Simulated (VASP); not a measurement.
# HgPt (P4/mmm) in VASP: notebook, part 2 of 2

VASP 6.6.1. The steps go on from the part before.

### 5 Relaxation of shape and atoms at fixed volume, PBEsol (17.67 Å³/atom)

This run uses another cell than the first one, of 17.67 Å³/atom.

INCAR

```
PREC = Accurate
ENCUT = 600
EDIFF = 1E-7
ISMEAR = 0
SIGMA = 0.1
LREAL = F
LASPH = T
NELM = 80
ALGO = Fast
ISIF = 4
LWAVE = F
LCHARG = F
GGA = PS
IBRION = 2
NSW = 50
EDIFFG = -0.01
```

KPOINTS

```
regular mesh
0
Gamma
  14 14 12
```

POSCAR

```
HgPt
1.0
    3.0065831671      0.0000000000      0.0000000000
    0.0000000000      3.0065831671      0.0000000000
    0.0000000000      0.0000000000      3.9101392198
Hg Pt
1 1
Direct
    0.0000000000      0.0000000000      0.0000000000
    0.5000000000      0.5000000000      0.5000000000
```

Potentials or basis: VASP PAW PBE potentials, release 64 (Hg, Pt).

Started as:

```
> cat potpaw_PBE.64/Hg/POTCAR potpaw_PBE.64/Pt/POTCAR > POTCAR
> mpirun -np 1 vasp_std > vasp.out
```

OUTCAR:

```text
PREC = Accurate
   ENCUT = 600
   EDIFF = 1E-7
   ISMEAR = 0
   LREAL = F
   LASPH = T
   NELM = 80
   ISIF = 4
   GGA = PS
   IBRION = 2
   NSW = 50
   EDIFFG = -0.01

 ion  position               nearest neighbor table
   1  0.000  0.000  0.000-   2 2.89   2 2.89   2 2.89   2 2.89   2 2.89   2 2.89   2 2.89   2 2.89

   2  0.500  0.500  0.500-   1 2.89   1 2.89   1 2.89   1 2.89   1 2.89   1 2.89   1 2.89   1 2.89

  LATTYP: Found a simple tetragonal cell.
 ALAT       =     3.0065831671
 C/A-ratio  =     1.3005258802

  Lattice vectors:

 A1 = (   3.0065831671,   0.0000000000,   0.0000000000)
 A2 = (   0.0000000000,   3.0065831671,   0.0000000000)
 A3 = (   0.0000000000,   0.0000000000,   3.9101392198)

Analysis of symmetry for initial positions (statically):
=====================================================================
 Subroutine PRICEL returns:
 Original cell was already a primitive cell.

 Routine SETGRP: Setting up the symmetry group for a
 simple tetragonal supercell.

 Subroutine GETGRP returns: Found 16 space group operations
 (whereof 16 operations were pure point group operations)
 out of a pool of 16 trial point group operations.

The static configuration has the point symmetry D_4h.

Analysis of symmetry for dynamics (positions and initial velocities):
=====================================================================
[... 235 lines left out ...]
  ---------------------------------------------------
  ext. energy  EPLUGINS =         0.00000000
  ---------------------------------------------------
  free energy    TOTEN  =        -7.52823073 eV

  energy without entropy =       -7.52548045  energy(sigma->0) =       -7.52685559

 E-fermi :   6.6502     XC(G=0): -12.6828

 val. band max:        6.6498947051   @ k =   0.2857   0.2143   0.5000
 cond. band min:       6.6614811551   @ k =   0.2143   0.2143   0.4167
 fundamental gap:      0.0115864500
 Fermi energy:         6.6502182353

 k-point     1 :       0.0000    0.0000    0.0000
  band No.  band energies     occupation
      1      -3.5569      2.00000
      2      -1.8083      2.00000
      3      -1.5922      2.00000
      4      -0.1880      2.00000
      5      -0.1880      2.00000
      6       0.4000      2.00000
      7       2.9393      2.00000
      8       3.7549      2.00000
      9       5.5461      2.00000
     10       5.5461      2.00000
     11       5.8495      2.00000
     12       8.1079      0.00000
     13      12.7911      0.00000
     14      15.0877      0.00000
[... 401 lines left out ...]
      2      -0.9687      2.00000
      3      -0.8389      2.00000
      4      -0.5676      2.00000
      5      -0.5356      2.00000
      6       0.8519      2.00000
      7       3.7853      2.00000
      8       3.8674      2.00000
      9       4.0667      2.00000
     10       4.9628      2.00000
     11       5.1939      2.00000
     12       8.7037      0.00000
     13      12.8350      0.00000
     14      14.1921      0.00000
     15      16.3477      0.00000

 [... further k-points ...]

------------------------ aborting loop because EDIFF is reached ----------------------------------------

  FORCE on cell =-STRESS in cart. coord.  units (eV):
  Direction    XX          YY          ZZ          XY          YZ          ZX
  --------------------------------------------------------------------------------------
  -------------------------------------------------------------------------------------
  Total       -0.8264097     -0.8264097     -0.8326919      0.0000000      0.0000000      0.0000000
  in kB      -37.4599616    -37.4599616    -37.7447256      0.0000000      0.0000000      0.0000000
  external PRESSURE =     -37.5548829 kB  Pullay stress =       0.0000000 kB
[... 17 lines left out ...]
  FREE ENERGIE OF THE ION-ELECTRON SYSTEM (eV)
  ---------------------------------------------------
  free  energy   TOTEN  =        -7.5282307308 eV

  energy  without entropy=       -7.5254804483  energy(sigma->0) =       -7.52685559

 reached required accuracy - stopping structural energy minimisation
```

OSZICAR:

```text
N       E                     dE             d eps       ncg     rms          rms(c)
DAV:   1     0.157678727021E+03    0.15768E+03   -0.13068E+04  7696   0.162E+03
DAV:   2    -0.465233963112E+01   -0.16233E+03   -0.15560E+03  8134   0.349E+02
DAV:   3    -0.790312513383E+01   -0.32508E+01   -0.32332E+01  9254   0.548E+01
DAV:   4    -0.791395558940E+01   -0.10830E-01   -0.10830E-01  8694   0.286E+00
[... 19 lines left out ...]
DAV:   1    -0.752880874718E+01   -0.60183E-03   -0.46253E-02  8029   0.186E+00    0.130E-01
RMM:   2    -0.752840151888E+01    0.40723E-03   -0.17596E-04  7560   0.124E-01    0.687E-02
RMM:   3    -0.752823031216E+01    0.17121E-03   -0.18277E-04  7560   0.112E-01    0.179E-02
RMM:   4    -0.752823069597E+01   -0.38381E-06   -0.69140E-06  7561   0.258E-02    0.101E-02
RMM:   5    -0.752823073083E+01   -0.34854E-07   -0.74296E-07  6773   0.730E-03
   3 F= -.75282307E+01 E0= -.75268556E+01  d E =-.488434E-04
```

CONTCAR:

```text
HgPt
   1.00000000000000
     3.0024551430521305    0.0000000000000000    0.0000000000000000
     0.0000000000000000    3.0024551430521305    0.0000000000000001
     0.0000000000000000    0.0000000000000000    3.9208985777617111
  Hg              Pt
     1     1
Direct
     0.0000000000000000    0.0000000000000000    0.0000000000000000
     0.5000000000000000    0.5000000000000000    0.5000000000000000

  0.00000000E+00  0.00000000E+00  0.00000000E+00
  0.00000000E+00  0.00000000E+00  0.00000000E+00
```

It took 1.7 min on 1 thread of AMD EPYC 9R45 (Zen 5), shared host; peak memory 0.27 GiB.

What came out:

```
Free energy               : -7.5282 eV
Energy gained by relaxing : 0.0 meV/atom
Ionic steps               : 3
Pressure after relaxing   : -3.8 GPa
Band gap on the k mesh    : zero (bands 11 and 12 overlap by 3.77 eV)
```

Final structure:
```
CELL_PARAMETERS angstrom
3.00246 0.00000 0.00000
0.00000 3.00246 0.00000
0.00000 0.00000 3.92090
ATOMIC_POSITIONS crystal
Hg 0.00000 0.00000 0.00000
Pt 0.50000 0.50000 0.50000
```

Caveat: the PAW data sets were made with another functional, which shifts forces and pressure a little; spin-orbit coupling is left out, which moves the levels of the heavy elements.

### 6 Summary

| cell | gap on the mesh (eV) | pressure (GPa) |
| --- | --- | --- |
| relaxed from a = 2.883, b = 2.883, c = 3.757 Å, 2 atoms | none | 23.9 |
| relaxed from a = 2.916, b = 2.916, c = 3.793 Å, 2 atoms | none | 14.8 |
| relaxed from a = 2.947, b = 2.947, c = 3.833 Å, 2 atoms | none | 7.4 |
| relaxed from a = 3.007, b = 3.007, c = 3.910 Å, 2 atoms | none | -3.8 |

Alike in all rows: task relaxation of shape and atoms at fixed volume; level PBEsol; potentials or basis VASP PAW PBE potentials, release 64 (Hg, Pt); no spin polarisation; k mesh 14 × 14 × 12; cutoff (eV) 600; smearing gaussian 0.1 eV.

Caveats: the PAW data sets were made with another functional, which shifts forces and pressure a little; spin-orbit coupling is left out, which moves the levels of the heavy elements.

Absolute energies hang on the potentials; compare differences alone.

The gap in the log of VASP goes by the Fermi energy; the results here count the filled bands.